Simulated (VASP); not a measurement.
# Na2S: Na into a neighbouring Na vacancy, part 3 of 5

How hard is this move in Na2S: Na into a neighbouring Na vacancy? Both ends are relaxed first, then a band of images between them. The start is a cell from a database of measured crystal structures.

VASP 6.6.1; PBEsol; plane waves and PAW (S, Na).

So far. Step 2 (Relax the host): The run ended after 3 ionic steps, 0.008 eV below its first step, once forces and stress met EDIFFG = -0.02. Step 3 (Relax the start): The run ended after 12 ionic steps, 0.516 eV below its first step, once the forces on the free atoms met EDIFFG = -0.05.

The database entry behind the starting cell differs from later determinations by our own check (about 0.15 % long), so it need not match the best structure at ambient conditions.

## 4. Relax the end

The end state is relaxed in the same way, so that both ends share their errors.

This cell carries charge -1, set by NELECT and balanced by a uniform background.

The input, INCAR:

```
SYSTEM = Na23S12
PREC = Normal
ENCUT = 280
EDIFF = 1E-05
NELM = 120
ISMEAR = 0
SIGMA = 0.05
LREAL = Auto
ALGO = Fast
GGA = PS
NELECT = 96
NBANDS = 72
LORBIT = 11
LWAVE = .FALSE.
LCHARG = .FALSE.
NCORE = 6
IBRION = 2
NSW = 60
ISIF = 2
EDIFFG = -0.05
POTIM = 0.4
MAXMIX = 40
ISYM = 0
```

The input, POSCAR:

```
Na23S12
1.0
    0.0000000000      6.4760548766      6.4760548766
    6.4760548766      0.0000000000      6.4760548766
    9.7140823149      9.7140823149      0.0000000000
S Na
12 23
Direct
   -0.0042818806     -0.0003947896      0.0010515940
   -0.0039425874      0.0018160923      0.3357325891
    0.0007975131      0.0018341578      0.6657409009
   -0.0011345770      0.4989277405      0.0007846933
   -0.0012932957      0.5033497620      0.3320669367
   -0.0085157598      0.5008993042      0.6692047147
    0.5014362050     -0.0045273611      0.0042883118
    0.5015425180     -0.0041389184      0.3335175965
    0.5010653247      0.0005776573      0.6652397228
    0.5007823466      0.4986724658      0.0000505593
    0.4993428795      0.4977220012      0.3331129340
    0.4965669291      0.5000578853      0.6666414900
    0.3725848752      0.3772486592      0.5848339173
    0.3732073518      0.3760868624      0.9169952770
    0.3729894710      0.8734302730      0.2519218092
    0.3711707297      0.8755677818      0.5846705534
    0.3783002036      0.8767253877      0.9136624502
    0.8737612635      0.3696364936      0.2511553993
    0.8760260414      0.3732430713      0.5845013930
    0.8774104455      0.3747518331      0.9155363534
    0.8773439946      0.8733019773      0.2524983976
    0.8756082907      0.8741678121      0.5826684318
    0.8750543552      0.8754829038      0.9165686066
    0.1279736310      0.1202514017      0.0830590080
    0.3798304653      0.3742378325      0.2480927344
    0.1230480568      0.1240729673      0.7516331010
    0.1201658788      0.6263156375      0.0883684158
    0.1239374488      0.6212610751      0.4175541128
    0.1259242797      0.6278628117      0.7484386464
    0.6193920526      0.1307367375      0.0814897898
    0.6294706406      0.1210485208      0.4159708363
    0.6253318379      0.1303149031      0.7475858250
    0.6208122200      0.6303391449      0.0839329650
    0.6240489511      0.6220423823      0.4172521719
    0.6201630910      0.6289225134      0.7512291947
```

The input, KPOINTS:

```
Automatic mesh
0
Gamma
2 2 1
0 0 0
```

PAW data sets: S and Na (PBE family, release 64).

The run is started by

```sh
$ mpirun -np 6 vasp_std
```

What it wrote:

```text
[banner, memory and clock lines left out]
running    6 mpi-ranks, on    1 nodes
 distrk:  each k-point on    6 cores,    1 groups
 distr:  one band on    6 cores,    1 groups

 POSCAR found type information on POSCAR S Na
 POSCAR found :  2 types and      35 ions
 [... a notice as in an earlier step ...]

 [... a notice as in an earlier step ...]

 LDA part: xc-table for (Slater+PW92), standard interpolation
 [... a notice as in an earlier step ...]

 POSCAR, INCAR and KPOINTS ok, starting setup
 FFT: planning ... GRIDC
 FFT: planning ... GRID_SOFT
 FFT: planning ... GRID
 WAVECAR not read
 entering main loop
       N       E                     dE             d eps       ncg     rms          rms(c)
DAV:   1     0.372220158072E+03    0.37222E+03   -0.21923E+04   576   0.612E+02
DAV:   2    -0.595198348828E+02   -0.43174E+03   -0.41016E+03   744   0.152E+02
DAV:   3    -0.126983686771E+03   -0.67464E+02   -0.66872E+02   760   0.622E+01
DAV:   4    -0.129685765625E+03   -0.27021E+01   -0.26954E+01   696   0.156E+01
DAV:   5    -0.129794871942E+03   -0.10911E+00   -0.10904E+00   728   0.291E+00BRMIX: very serious problems
 the old and the new charge density differ
 old charge density:    95.00000 new   96.00000
    0.126E+01
RMM:   6    -0.120318334065E+03    0.94765E+01   -0.17584E+01   576   0.797E+00    0.825E+00
RMM:   7    -0.119784080933E+03    0.53425E+00   -0.95344E+00   576   0.587E+00    0.659E+00
RMM:   8    -0.119965614991E+03   -0.18153E+00   -0.12808E+00   576   0.307E+00    0.385E+00
RMM:   9    -0.119766197655E+03    0.19942E+00   -0.39734E-01   619   0.126E+00    0.109E+00
RMM:  10    -0.119801518002E+03   -0.35320E-01   -0.23514E-01   626   0.101E+00    0.203E+00
RMM:  11    -0.119779487489E+03    0.22031E-01   -0.42530E-02   576   0.522E-01    0.101E+00
RMM:  12    -0.119778127705E+03    0.13598E-02   -0.17094E-02   576   0.330E-01    0.235E-01
RMM:  13    -0.119778460070E+03   -0.33237E-03   -0.60959E-03   636   0.189E-01    0.263E-02
RMM:  14    -0.119778540253E+03   -0.80182E-04   -0.10771E-03   656   0.793E-02    0.662E-02
RMM:  15    -0.119778526972E+03    0.13281E-04   -0.10522E-04   604   0.278E-02    0.539E-02
RMM:  16    -0.119778515424E+03    0.11548E-04   -0.37944E-05   499   0.141E-02    0.199E-02
RMM:  17    -0.119778513958E+03    0.14666E-05   -0.49780E-05   524   0.150E-02
   1 F= -.11977851E+03 E0= -.11977851E+03  d E =-.119779E+03
 curvature:   0.00 expect dE= 0.000E+00 dE for cont linesearch  0.000E+00
 trial: gam= 0.00000 g(F)=  0.124E+00 g(S)=  0.000E+00 ort = 0.000E+00 (trialstep = 0.100E+01)
 search vector abs. value=  0.124E+00
 bond charge predicted
       N       E                     dE             d eps       ncg     rms          rms(c)
DAV:   1    -0.119879834480E+03   -0.10132E+00   -0.21707E+00   672   0.351E+00    0.960E-01
RMM:   2    -0.119897517457E+03   -0.17683E-01   -0.16184E-01   576   0.129E+00    0.180E+00
RMM:   3    -0.119894514084E+03    0.30034E-02   -0.39770E-02   602   0.649E-01    0.674E-01
RMM:   4    -0.119894502500E+03    0.11584E-04   -0.10137E-02   685   0.302E-01    0.600E-01
RMM:   5    -0.119894045706E+03    0.45679E-03   -0.48090E-04   580   0.690E-02    0.558E-01
RMM:   6    -0.119893701064E+03    0.34464E-03   -0.12308E-02   696   0.194E-01    0.243E-01
RMM:   7    -0.119893349538E+03    0.35153E-03   -0.82725E-04   576   0.810E-02    0.142E-01
RMM:   8    -0.119893128929E+03    0.22061E-03   -0.23513E-03   618   0.920E-02    0.176E-01
RMM:   9    -0.119893061807E+03    0.67122E-04   -0.31704E-04   647   0.501E-02    0.111E-01
RMM:  10    -0.119893056666E+03    0.51411E-05   -0.43491E-05   466   0.193E-02
   2 F= -.11989306E+03 E0= -.11989306E+03  d E =-.114543E+00
[... from here on, the cycles between the ionic steps are left out ...]
   3 F= -.12011634E+03 E0= -.12011634E+03  d E =-.337824E+00
   4 F= -.11999915E+03 E0= -.11999915E+03  d E =-.220635E+00
   5 F= -.12016266E+03 E0= -.12016266E+03  d E =-.384143E+00
   6 F= -.12021258E+03 E0= -.12021258E+03  d E =-.499245E-01
   7 F= -.12028785E+03 E0= -.12028785E+03  d E =-.125197E+00
   8 F= -.12028958E+03 E0= -.12028958E+03  d E =-.126925E+00
   9 F= -.12030592E+03 E0= -.12030592E+03  d E =-.163425E-01
  10 F= -.12031299E+03 E0= -.12031299E+03  d E =-.234083E-01
 curvature:  -5.26 expect dE=-0.105E-01 dE for cont linesearch -0.456E-05
 trial: gam= 0.31657 g(F)=  0.200E-02 g(S)=  0.000E+00 ort =-0.849E-04 (trialstep = 0.430E+01)
 search vector abs. value=  0.278E-02
 bond charge predicted
       N       E                     dE             d eps       ncg     rms          rms(c)
DAV:   1    -0.120314946271E+03   -0.19597E-02   -0.59540E-01   640   0.197E+00    0.531E-01
RMM:   2    -0.120318879692E+03   -0.39334E-02   -0.39647E-02   576   0.682E-01    0.587E-01
RMM:   3    -0.120320505503E+03   -0.16258E-02   -0.21524E-02   660   0.409E-01    0.360E-01
RMM:   4    -0.120320508026E+03   -0.25234E-05   -0.28561E-03   636   0.150E-01    0.419E-01
RMM:   5    -0.120319966288E+03    0.54174E-03   -0.30524E-04   576   0.505E-02    0.408E-01
RMM:   6    -0.120319226164E+03    0.74012E-03   -0.46377E-03   719   0.127E-01    0.300E-01
RMM:   7    -0.120319214402E+03    0.11762E-04   -0.11803E-04   576   0.416E-02    0.271E-01
RMM:   8    -0.120319178512E+03    0.35890E-04   -0.32462E-04   576   0.418E-02    0.141E-01
RMM:   9    -0.120319148353E+03    0.30159E-04   -0.68027E-05   560   0.256E-02    0.106E-01
RMM:  10    -0.120319145926E+03    0.24272E-05   -0.56451E-05   530   0.190E-02
  11 F= -.12031915E+03 E0= -.12031915E+03  d E =-.615549E-02
 trial-energy change:   -0.006155  1 .order   -0.006226   -0.008508   -0.003945
 step:   8.9116(harm=  8.0200)  dis= 0.01696  next Energy=  -120.321172 (dE=-0.818E-02)
 reached required accuracy - stopping structural energy minimisation
```

It took 81 s on 6 MPI ranks of Intel Xeon 6975P-C (Granite Rapids), shared host; peak memory 0.85 GiB.

Parts of OUTCAR (step 4):

```text
NELECT = 96

 ion  position               nearest neighbor table
   1  0.996  1.000  0.001-  23 2.78  27 2.79  26 2.80  20 2.81  24 2.81  30 2.81  21 2.82  17 2.86

 Found      4 irreducible k-points:

 E-fermi :   0.8008

 k-point     1 :       0.0000    0.0000    0.0000
  band No.  band energies     occupation
    ...
     44       0.3409      2.00000
     45       0.3424      2.00000
     46       0.4335      2.00000
     47       0.5541      2.00000
     48       0.5615      2.00000
     49       2.8448      0.00000
     50       4.1020      0.00000
     51       4.4918      0.00000
     52       4.5316      0.00000
     53       4.6328      0.00000
    ...

 k-point     2 :       0.5000    0.0000    0.0000
  band No.  band energies     occupation
    ...
     44       0.2662      2.00000
     45       0.3152      2.00000
     46       0.3362      2.00000
     47       0.4089      2.00000
     48       0.5115      2.00000
     49       4.1788      0.00000
     50       4.2841      0.00000
     51       4.6116      0.00000
     52       4.6442      0.00000
     53       5.0037      0.00000
    ...

  Total        3.8211780      3.7899756      3.3886620      0.3245884     -0.0067190     -0.0375831
  in kB        7.5137205      7.4523660      6.6632487      0.6382500     -0.0132118     -0.0739011
  external PRESSURE =       7.2097784 kB  Pullay stress =       0.0000000 kB

 POSITION                                       TOTAL-FORCE (eV/Angst)
 -----------------------------------------------------------------------------------
      9.70298      9.69723      0.02734        -0.005037      0.000420      0.007386
      9.64431      9.64561     12.88399        -0.007361      0.001691     -0.008985
     13.05091     13.04136     12.85154         0.003459      0.005039     -0.017445
      3.25191      6.50778      9.68135         0.005746      0.000122     -0.009113
      6.52460      9.64108      9.77763         0.010519      0.004043      0.005935
      9.71112      6.46479      3.24848        -0.011402      0.000192      0.020178
      0.03745      3.24608      3.20880         0.000754      0.004163     -0.015688
      9.63725      6.52735      9.78243         0.002808      0.010915      0.005414
      6.47395      9.69978      3.25073        -0.001491     -0.009319      0.021046
      3.24054      3.23433      6.46459        -0.001174     -0.007752      0.020205
      6.49115      6.49140      6.44957         0.013853      0.008928     -0.016588
      9.70587      9.69289      6.47992         0.000573      0.004854     -0.002436
      8.09085      8.08272      4.86672         0.008429      0.005334     -0.014452
     11.34042     11.32850      4.85865        -0.007698      0.005746      0.007121
      8.34564      4.87166      8.07210        -0.020393     -0.013381      0.007686
     11.32820      7.83819      8.09659         0.013006      0.014349     -0.016189
     14.56289     11.33360      8.10396        -0.020196      0.015678     -0.000317
      4.86342      8.34731      8.07272         0.003553     -0.026243      0.011600
      7.85657     11.32402      8.09228         0.006374      0.008043     -0.006776
     11.34657     14.55442      8.09552         0.004642     -0.013900      0.013901
      8.06571      8.07407     11.34810         0.009884     -0.007587      0.015490
     11.33316     11.32690     11.57823         0.011839      0.015802     -0.017797
     14.60771     14.60215     11.28232         0.001231      0.001437     -0.023546
      1.62939      1.62755      1.58287        -0.013243     -0.015325      0.011039
      4.86739      4.86743      4.60486        -0.007606     -0.000839      0.019326
      8.09710      8.08736      1.61087         0.007343      0.010038      0.000410
      4.87758      1.62352      4.85697        -0.013952     -0.003492      0.006698
      8.08587      4.81213      4.85432         0.015532     -0.006310     -0.010506
     11.35670      8.10327      4.84109         0.003337      0.005483     -0.006010
      1.62379      4.87514      4.85610         0.004910     -0.017235      0.008245
      4.81228      8.08900      4.85833        -0.009621      0.005178     -0.016240
      8.11112     11.34318      4.84657         0.010602      0.009838     -0.013613
      4.91887      4.90902      8.02505         0.005649      0.011737     -0.023390
      8.08610      8.08717      8.13074         0.001642      0.001949      0.013813
     11.28482     11.27435      8.14495        -0.026508     -0.029598      0.023597
 -----------------------------------------------------------------------------------
    total drift:                                0.025664     -0.004571      0.000003

  FREE ENERGIE OF THE ION-ELECTRON SYSTEM (eV)
  ---------------------------------------------------
  free  energy   TOTEN  =      -120.3191459259 eV

  energy  without entropy=     -120.3191459259  energy(sigma->0) =     -120.31914593

 total charge
# of ion       s       p       d       tot
------------------------------------------
    1        1.305   2.444   0.000   3.749
    2        1.305   2.455   0.000   3.760
    3        1.306   2.447   0.000   3.752
    4        1.305   2.434   0.000   3.739
    5        1.305   2.453   0.000   3.758
    6        1.306   2.429   0.000   3.734
    7        1.305   2.433   0.000   3.739
    8        1.305   2.453   0.000   3.759
    9        1.306   2.429   0.000   3.734
   10        1.305   2.430   0.000   3.736
   11        1.306   2.429   0.000   3.735
   12        1.306   2.429   0.000   3.734
   13        0.070   0.050   0.000   0.120
   14        0.068   0.048   0.000   0.117
   15        0.067   0.047   0.000   0.113
   16        0.065   0.045   0.000   0.109
   17        0.068   0.048   0.000   0.116
   18        0.067   0.047   0.000   0.113
   19        0.065   0.045   0.000   0.109
   20        0.068   0.048   0.000   0.116
   21        0.078   0.058   0.000   0.136
   22        0.065   0.045   0.000   0.110
   23        0.072   0.052   0.000   0.123
   24        0.071   0.051   0.000   0.122
   25        0.066   0.046   0.000   0.113
   26        0.070   0.050   0.000   0.121
   27        0.070   0.050   0.000   0.120
   28        0.071   0.051   0.000   0.122
   29        0.069   0.049   0.000   0.119
   30        0.070   0.050   0.000   0.120
   31        0.071   0.051   0.000   0.122
   32        0.069   0.049   0.000   0.119
   33        0.066   0.046   0.000   0.112
   34        0.071   0.051   0.000   0.122
   35        0.066   0.047   0.000   0.112
--------------------------------------------------
tot         17.246  30.389   0.000  47.635

[... 6 parts as in an earlier step ...]

[... 3 further parts left out ...]
```

Step by step:

```
step  energy less that of the first step (eV)  largest force (eV/Å)
   1                                   0.0000                0.6224
   2                                  -0.1145                0.5122
   3                                  -0.3378                0.3262
   4                                  -0.2206                0.7945
   5                                  -0.3841                0.2333
   6                                  -0.4341                0.1816
   7                                  -0.5093                0.1496
   8                                  -0.5111                0.1644
   9                                  -0.5274                0.1178
  10                                  -0.5345                0.0659
  11                                  -0.5406                0.0462
```

The atoms that moved most (Å):

```
atom      dx      dy      dz  length
Na25   0.034  -0.002  -0.279   0.281
Na18   0.030   0.249   0.020   0.252
Na16  -0.022  -0.245   0.023   0.247
Na22   0.012  -0.004   0.247   0.247
Na15   0.242   0.009   0.000   0.242
Na19  -0.238  -0.027   0.002   0.240
  S3   0.096   0.093  -0.118   0.178
  S2  -0.105  -0.066  -0.054   0.135
```

Final coordinates:

```xyz
35
Lattice="0.0000 6.4761 6.4761 6.4761 0.0000 6.4761 9.7141 9.7141 0.0000" Properties=species:S:1:pos:R:3 pbc="T T T"
S    -0.0111   -0.0169    0.0273
S     3.1683    3.1696   -0.0681
S     6.5749    6.5653   -0.1006
S     3.2519    0.0317    3.2053
S     6.5246    3.1650    3.3016
S     9.7111    6.4648    3.2485
S     0.0375    3.2461    3.2088
S     3.1612    6.5274    3.3064
S     6.4739    9.6998    3.2507
S     3.2405    3.2343    6.4646
S     6.4912    6.4914    6.4496
S     9.7059    9.6929    6.4799
Na    8.0908    8.0827    4.8667
Na   11.3404   11.3285    4.8586
Na    8.3456    4.8717    8.0721
Na   11.3282    7.8382    8.0966
Na   14.5629   11.3336    8.1040
Na    4.8634    8.3473    8.0727
Na    7.8566   11.3240    8.0923
Na   11.3466   14.5544    8.0955
Na    8.0657    8.0741   11.3481
Na   11.3332   11.3269   11.5782
Na   14.6077   14.6021   11.2823
Na    1.6294    1.6275    1.5829
Na    4.8674    4.8674    4.6049
Na    8.0971    8.0874    1.6109
Na    4.8776    1.6235    4.8570
Na    8.0859    4.8121    4.8543
Na   11.3567    8.1033    4.8411
Na    1.6238    4.8751    4.8561
Na    4.8123    8.0890    4.8583
Na    8.1111   11.3432    4.8466
Na    4.9189    4.9090    8.0251
Na    8.0861    8.0872    8.1307
Na   11.2848   11.2744    8.1449
```

Numbers from this step:

```
electronic cycles              : 120
free energy (TOTEN)            : -120.3191 eV
Fermi energy                   : 0.8008 eV
gap on the k-mesh              : 2.283 eV
least direct gap on the k-mesh : 2.283 eV
```

The run ended after 11 ionic steps, 0.541 eV below its first step, once the forces on the free atoms met EDIFFG = -0.05.

[end of part 3 of 5]

[Lines on the potential files, build, host, timing and source positions are cut from VASP's logs without a mark.]

[Logs are printed without paths, hosts, clocks, repeated set-up lines and the standing remarks that a program may print on its own settings, such as how far it seeks lower states.]

[Hosts, paths, dates, database ids (printed as entryN), source tags and the programs' standing remarks are cut or masked in the printed files.]

[Runs that stopped without an error message from VASP are left out.]
